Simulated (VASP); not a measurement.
# Sb3Au (Im-3m) in VASP: single point with PBEsol

Aim: the single point of Sb3Au with PBEsol.

Program: VASP 6.6.1. These are calculated values, not measurements. Logs are shortened: lines on timing, memory, paths and dates and some standing lists are left out, and cuts for length are marked.

## (1) The cell of the first run

Symmetry: Im-3m, No. 229, cubic system. Conventional cell: a = 6.176 Å, b = 6.176 Å, c = 6.176 Å, α = 90.00°, β = 90.00°, γ = 90.00°. Within 4.1 Å of Sb (site symmetry 4/mmm) lie 4 Sb at 3.09 Å and 2 Au at 3.09 Å. Within 4.1 Å of Au (site symmetry m-3m) lie 6 Sb at 3.09 Å.

## (2) Single point, PBEsol

File POSCAR:

```
Sb3Au
1.0
   -3.0880680000      3.0880680000      3.0880680000
    3.0880680000     -3.0880680000      3.0880680000
    3.0880680000      3.0880680000     -3.0880680000
Sb Au
3 1
Direct
    0.0000000000      0.5000000000      0.5000000000
    0.5000000000      0.0000000000      0.5000000000
    0.5000000000      0.5000000000      0.0000000000
    0.0000000000      0.0000000000      0.0000000000
```

File INCAR.step1:

```
SYSTEM = Sb3Au
  PREC = Accurate
  ENCUT = 520
  EDIFF = 1E-6
  ISMEAR = 1
  SIGMA = 0.1069
  LREAL = .FALSE.
  LASPH = .TRUE.
  NELM = 80
  ALGO = Normal
  ISIF = 2
  LWAVE = .FALSE.
  LCHARG = .TRUE.
  LMAXMIX = 4
  GGA = PS
  NBANDS = 21
```

File KPOINTS.step1:

```
regular mesh
0
G
  6 6 6
  0 0 0
```

File INCAR.step2:

```
SYSTEM = Sb3Au
  PREC = Accurate
  ENCUT = 520
  EDIFF = 1E-6
  ISMEAR = -5
  SIGMA = 0.1069
  LREAL = .FALSE.
  LASPH = .TRUE.
  NELM = 80
  ALGO = Normal
  ISIF = 2
  LWAVE = .FALSE.
  LCHARG = .FALSE.
  LMAXMIX = 4
  GGA = PS
  LORBIT = 10
  NEDOS = 1001
  ICHARG = 11
```

File KPOINTS.step2:

```
regular mesh
0
G
  9 9 9
  0 0 0
```

Potentials or basis: VASP PAW PBE potentials, release 64 (Sb, Au).

Launch:

```console
cat potpaw_PBE.64/Sb/POTCAR potpaw_PBE.64/Au/POTCAR > POTCAR
cp INCAR.step1 INCAR
cp KPOINTS.step1 KPOINTS
mpirun -np 1 vasp_std > vasp.out
cp INCAR.step2 INCAR
cp KPOINTS.step2 KPOINTS
mpirun -np 1 vasp_std > vasp.out
```

OUTCAR:

```text
SYSTEM = Sb3Au
   PREC = Accurate
   ENCUT = 520
   EDIFF = 1E-6
   ISMEAR = -5
   LREAL = .FALSE.
   LASPH = .TRUE.
   NELM = 80
   ISIF = 2
   GGA = PS
   LORBIT = 10
   ICHARG = 11

 ion  position               nearest neighbor table
   1  0.000  0.500  0.500-   2 3.09   3 3.09   4 3.09   4 3.09   3 3.09   2 3.09
   2  0.500  0.000  0.500-   1 3.09   3 3.09   4 3.09   3 3.09   4 3.09   1 3.09
   3  0.500  0.500  0.000-   1 3.09   2 3.09   4 3.09   2 3.09   1 3.09   4 3.09
   4  0.000  0.000  0.000-   1 3.09   2 3.09   3 3.09   1 3.09   2 3.09   3 3.09

  LATTYP: Found a body centered cubic cell.
 ALAT       =     6.1761360000

  Lattice vectors:

 A1 = (  -3.0880680000,   3.0880680000,   3.0880680000)
 A2 = (   3.0880680000,  -3.0880680000,   3.0880680000)
 A3 = (   3.0880680000,   3.0880680000,  -3.0880680000)

Analysis of symmetry for initial positions (statically):
=====================================================================
 Subroutine PRICEL returns:
 Original cell was already a primitive cell.

 Routine SETGRP: Setting up the symmetry group for a
 body centered cubic supercell.

 Subroutine GETGRP returns: Found 48 space group operations
[... 9 lines left out ...]

 Routine SETGRP: Setting up the symmetry group for a
 body centered cubic supercell.

 Subroutine GETGRP returns: Found 48 space group operations
[... 11 lines left out ...]
                                     Primitive cell

  volume of cell :     117.7933

  direct lattice vectors                    reciprocal lattice vectors
    -3.088068000  3.088068000  3.088068000     0.000000000  0.161913533  0.161913533
     3.088068000 -3.088068000  3.088068000     0.161913533  0.000000000  0.161913533
     3.088068000  3.088068000 -3.088068000     0.161913533  0.161913533  0.000000000

  length of vectors
     5.348690673  5.348690673  5.348690673     0.228980314  0.228980314  0.228980314

  position of ions in fractional coordinates (direct lattice)
     0.000000000  0.500000000  0.500000000
     0.500000000  0.000000000  0.500000000
     0.500000000  0.500000000  0.000000000
     0.000000000  0.000000000  0.000000000

  ion indices of the primitive-cell ions
   primitive index   ion index
                 1           1
                 2           2
                 3           3
                 4           4

----------------------------------------------------------------------------------------

 KPOINTS: regular mesh

Automatic generation of k-mesh.
 Grid dimensions read from file:
 generate k-points for:    9    9    9

 Generating k-lattice:

  Cartesian coordinates                     Fractional coordinates (reciprocal lattice)
     0.000000000  0.017990393  0.017990393     0.111111111  0.000000000  0.000000000
     0.017990393  0.000000000  0.017990393     0.000000000  0.111111111  0.000000000
     0.017990393  0.017990393  0.000000000     0.000000000  0.000000000  0.111111111

  Length of vectors
     0.025442257  0.025442257  0.025442257

  Shift w.r.t. Gamma in fractional coordinates (k-lattice)
     0.000000000  0.000000000  0.000000000

 TETIRR: Found    774 inequivalent tetrahedra from     4374

 Subroutine IBZKPT returns following result:
 ===========================================

 Found     35 irreducible k-points:

 Following reciprocal coordinates:
            Coordinates               Weight
  0.000000  0.000000  0.000000      1.000000
  0.111111  0.000000  0.000000     12.000000
  0.222222  0.000000  0.000000     12.000000
  0.333333  0.000000  0.000000     12.000000
  0.444444  0.000000  0.000000     12.000000
  0.111111  0.111111  0.000000     24.000000
[... 16 lines left out ...]
 -0.333333  0.444444  0.111111     48.000000
 -0.444444 -0.444444  0.111111     24.000000
 [... further k-points ...]
   k-points           NKPTS =     35   k-points in BZ     NKDIM =     35   number of bands    NBANDS=     17
   number of dos      NEDOS =   1001   number of ions     NIONS =      4
   total plane-waves  NPLWV =  64000
   dimension x,y,z NGX =    40 NGY =   40 NGZ =   40
   dimension x,y,z NGXF=    80 NGYF=   80 NGZF=   80
   ions per type =               3   1
   NGX,Y,Z   is equivalent  to a cutoff of  12.43, 12.43, 12.43 a.u.
   NGXF,Y,Z  is equivalent  to a cutoff of  24.87, 24.87, 24.87 a.u.
 SYSTEM =  Sb3Au
   PREC   = accura    normal or accurate (medium, high low for compatibility)
   ISTART =      0    job   : 0-new  1-cont  2-samecut
   ICHARG =     11    charge: 1-file 2-atom 10-const
   ISPIN  =      1    spin polarized calculation?
   LNONCOLLINEAR =      F non collinear calculations
   LSORBIT =      F    spin-orbit coupling
   LASPH  =      T    aspherical Exc in radial PAW
   ENCUT  =  520.0 eV  38.22 Ry    6.18 a.u.   9.95  9.95  9.95*2*pi/ulx,y,z
   NELM   =     80;   NELMIN=  2; NELMDL=  0     # of ELM steps
   EDIFF  = 0.1E-05   stopping-criterion for ELM
   LREAL  =      F    real-space projection
   EDIFFG = 0.1E-04   stopping-criterion for IOM
   NSW    =      0    number of steps for IOM
   IBRION =     -1    ionic relax: 0-MD 1-quasi-New 2-CG
   NFREE  =      0    steps in history (QN), initial steepest desc. (CG)
   ISIF   =      2    stress and relaxation
   ISYM   =      2    0-nonsym 1-usesym 2-fastsym
   POTIM  = 0.5000    time-step for ionic-motion
   TEBEG  =    0.0;   TEEND  =   0.0 temperature during run
   PSTRESS=    0.0 pullay stress
   NELECT =      26.0000    total number of electrons
   NUPDOWN=      -1.0000    fix difference up-down
   EMIN   =  10.00;   EMAX   =-10.00  energy-range for DOS
   EFERMI =   0.00;   METHOD = LEGACY
   ISMEAR =    -5;   SIGMA  =   0.11  broadening in eV -4-tet -1-fermi 0-gaus
   EFERMI_NEDOS =   21; number of points for ismear=-14 and -15
   IALGO  =     38    algorithm
   IMIX   =      4    mixing-type and parameters
     AMIX     =   0.40;   BMIX     =  1.00
     AMIX_MAG =   1.60;   BMIX_MAG =  1.00
  volume/ion in A,a.u.               =      29.45       198.73
  Fermi-wavevector in a.u.,A,eV,Ry     =   0.989371  1.869640 13.318125  0.978855
  Thomas-Fermi vector in A             =   2.120965
   LORBIT       =     10    0 simple, 1 ext, 2 COOP (PROOUT), +10 PAW based schemes
   GGA     = PS    functional components
   LHFCALC =     F    Hartree Fock is set to
   AEXX    =    0.0000 exact exchange contribution
   IVDW    =     0    specifies the selected vdW correction
   LEPSILON=     F    determine dielectric tensor
   LRPA    =     F    only Hartree local field effects (RPA)
 non-spin polarized calculation
 Fermi weights with tetrahedron method with Bloechl corrections
  energy-cutoff  :      520.00
  volume of cell :      117.79
 maximum number of plane-waves:      3232

 number of electron      26.0000003 magnetization

 Free energy of the ion-electron system (eV)
  ---------------------------------------------------
  ext. energy  EPLUGINS =         0.00000000
  ---------------------------------------------------
  free energy    TOTEN  =       -16.99484140 eV

  energy without entropy =      -16.99484140  energy(sigma->0) =      -16.99484140

 E-fermi :   5.9112     XC(G=0):  -9.8269

 val. band max:        6.0511799548   @ k =  -0.4444  -0.4444   0.3333
 cond. band min:       5.8207060799   @ k =   0.1111   0.1111   0.1111
 fundamental gap:     -0.2304738748
 Fermi energy:         5.9112315065

 k-point     1 :       0.0000    0.0000    0.0000
  band No.  band energies     occupation
      1      -5.5697      2.00000
      2      -1.3921      2.00000
      3      -1.3921      2.00000
      4       2.4008      2.00000
      5       2.4008      2.00000
      6       2.4008      2.00000
[... 9 lines left out ...]
     16       9.8153      0.00000
     17       9.8153      0.00000

 k-point     2 :       0.1111    0.0000    0.0000
  band No.  band energies     occupation
      1      -5.4870      2.00000
      2      -1.6130      2.00000
      3      -1.4406      2.00000
      4       2.1911      2.00000
      5       2.2468      2.00000
      6       2.4131      2.00000
[... 9 lines left out ...]
     16       9.9247      0.00000
     17       9.9663      0.00000

 k-point     3 :       0.2222    0.0000    0.0000
  band No.  band energies     occupation
      1      -5.2433      2.00000
      2      -2.1555      2.00000
      3      -1.5529      2.00000
      4       1.9232      2.00000
      5       2.0536      2.00000
      6       2.2218      2.00000
[... 9 lines left out ...]
     16       9.0088      0.00000
     17       9.0674      0.00000

 k-point     4 :       0.3333    0.0000    0.0000
  band No.  band energies     occupation
      1      -4.8574      2.00000
      2      -2.8238      2.00000
      3      -1.6660      2.00000
      4       1.6590      2.00000
      5       1.7188      2.00000
      6       1.9212      2.00000
[... 9 lines left out ...]
     16       7.9237      0.00000
     17       8.3813      0.00000

 k-point     5 :       0.4444    0.0000    0.0000
  band No.  band energies     occupation
      1      -4.4039      2.00000
      2      -3.4396      2.00000
      3      -1.7333      2.00000
      4       1.3856      2.00000
      5       1.6096      2.00000
      6       1.7611      2.00000
[... 9 lines left out ...]
     16       8.1389      0.00000
     17       9.7261      0.00000

 k-point     6 :       0.1111    0.1111    0.0000
  band No.  band energies     occupation
      1      -5.3237      2.00000
      2      -1.9676      2.00000
      3      -1.5502      2.00000
      4       2.0522      2.00000
      5       2.1087      2.00000
      6       2.3092      2.00000
[... 9 lines left out ...]
     16       8.9925      0.00000
     17      10.0633      0.00000

 k-point     7 :       0.2222    0.1111   -0.0000
  band No.  band energies     occupation
      1      -5.0076      2.00000
      2      -2.5274      2.00000
      3      -1.7189      2.00000
      4       1.7828      2.00000
      5       1.9192      2.00000
      6       2.1248      2.00000
[... 9 lines left out ...]
     16       8.0658      0.00000
     17       9.1858      0.00000

 k-point     8 :       0.3333    0.1111   -0.0000
  band No.  band energies     occupation
      1      -4.5722      2.00000
      2      -3.1554      2.00000
      3      -1.8507      2.00000
      4       1.4971      2.00000
      5       1.7721      2.00000
      6       1.8873      2.00000
[... 9 lines left out ...]
     16       8.0946      0.00000
     17       9.1316      0.00000
[... 203 lines left out ...]
      1      -5.1683      2.00000
      2      -2.3938      2.00000
      3      -1.3854      2.00000
      4       1.8264      2.00000
      5       1.8685      2.00000
      6       2.0362      2.00000
[... 9 lines left out ...]
     16       8.1931      0.00000
     17      10.2414      0.00000

 k-point    20 :      -0.3333    0.3333    0.1111
  band No.  band energies     occupation
      1      -4.7939      2.00000
      2      -2.9450      2.00000
      3      -1.5690      2.00000
      4       1.5963      2.00000
      5       1.6837      2.00000
      6       2.0129      2.00000
[... 9 lines left out ...]
     16       9.1744      0.00000
     17       9.3691      0.00000

 k-point    21 :      -0.2222    0.3333    0.1111
  band No.  band energies     occupation
      1      -4.8703      2.00000
      2      -2.8484      2.00000
      3      -1.4873      2.00000
      4       1.6163      2.00000
      5       1.8279      2.00000
      6       1.8982      2.00000
[... 9 lines left out ...]
     16       9.2185      0.00000
     17      10.4234      0.00000

 k-point    22 :      -0.4444    0.4444    0.1111
  band No.  band energies     occupation
      1      -4.3578      2.00000
      2      -3.4806      2.00000
      3      -1.7031      2.00000
      4       1.5425      2.00000
      5       1.5811      2.00000
      6       1.8032      2.00000
[... 9 lines left out ...]
     16       8.2907      0.00000
     17       9.7637      0.00000

 k-point    23 :      -0.3333    0.4444    0.1111
  band No.  band energies     occupation
      1      -4.4667      2.00000
      2      -3.3159      2.00000
      3      -1.7078      2.00000
      4       1.5955      2.00000
      5       1.7290      2.00000
      6       1.9653      2.00000
[... 9 lines left out ...]
     16       9.5468      0.00000
     17       9.6573      0.00000

 k-point    24 :      -0.4444   -0.4444    0.1111
  band No.  band energies     occupation
      1      -4.1522      2.00000
      2      -3.6467      2.00000
      3      -1.8102      2.00000
      4       1.6327      2.00000
      5       1.7685      2.00000
      6       1.8215      2.00000
[... 9 lines left out ...]
     16       8.6001      0.00000
     17       9.0880      0.00000

 [... further k-points ...]

------------------------ aborting loop because EDIFF is reached ----------------------------------------

  FORCE on cell =-STRESS in cart. coord.  units (eV):
  Direction    XX          YY          ZZ          XY          YZ          ZX
  --------------------------------------------------------------------------------------
  -------------------------------------------------------------------------------------
  Total       -6.4010640     -6.4010640     -6.4010640      0.0000000      0.0000000      0.0000000
  in kB      -87.0647172    -87.0647172    -87.0647172      0.0000000      0.0000000      0.0000000
  external PRESSURE =     -87.0647172 kB  Pullay stress =       0.0000000 kB

 VOLUME and BASIS-vectors are now :
 -----------------------------------------------------------------------------
  energy-cutoff  :      520.00
  volume of cell :      117.79
      direct lattice vectors                 reciprocal lattice vectors
    -3.088068000  3.088068000  3.088068000     0.000000000  0.161913533  0.161913533
     3.088068000 -3.088068000  3.088068000     0.161913533  0.000000000  0.161913533
     3.088068000  3.088068000 -3.088068000     0.161913533  0.161913533  0.000000000

 POSITION                                       TOTAL-FORCE (eV/Angst)
 -----------------------------------------------------------------------------------
      3.08807      0.00000      0.00000        -0.000000      0.000000     -0.000000
      0.00000      3.08807      0.00000         0.000000      0.000000      0.000000
      0.00000      0.00000      3.08807        -0.000000     -0.000000      0.000000
      0.00000      0.00000      0.00000         0.000000      0.000000     -0.000000
 -----------------------------------------------------------------------------------
    total drift:                               -0.000000      0.000000      0.000000

  FREE ENERGIE OF THE ION-ELECTRON SYSTEM (eV)
  ---------------------------------------------------
  free  energy   TOTEN  =       -16.9948414014 eV

  energy  without entropy=      -16.9948414014  energy(sigma->0) =      -16.99484140

 total charge

# of ion       s       p       d       tot
------------------------------------------
    1        1.215   1.082   0.033   2.330
    2        1.215   1.082   0.033   2.330
    3        1.215   1.082   0.033   2.330
    4        0.589   0.213   8.683   9.484
--------------------------------------------------
tot          4.234   3.459   8.782  16.475
```

Wall time 65 s (1 thread of Intel Xeon Platinum 8375C at 2.90GHz (Ice Lake), shared host); peak memory 0.26 GiB.

What came out:

```yaml
Valence_electrons_inside_the_program's_atomic_spheres: Sb 2.33; Au 9.48
```

Levels at points of the mesh, in eV from the Fermi level:
```
           k point  band 9  band 10  band 11  band 12  band 13  band 14  band 15  band 16  band 17
(0.00, 0.00, 0.00)   -3.25    -3.04    -3.04    -1.17    -1.17    -1.17    -0.97     3.90     3.90
```

Caveat: the PAW data sets were made with another functional, which shifts forces and pressure a little; spin-orbit coupling is left out, which moves the levels of the heavy elements; tetrahedron occupations give inexact forces and stress in metals.
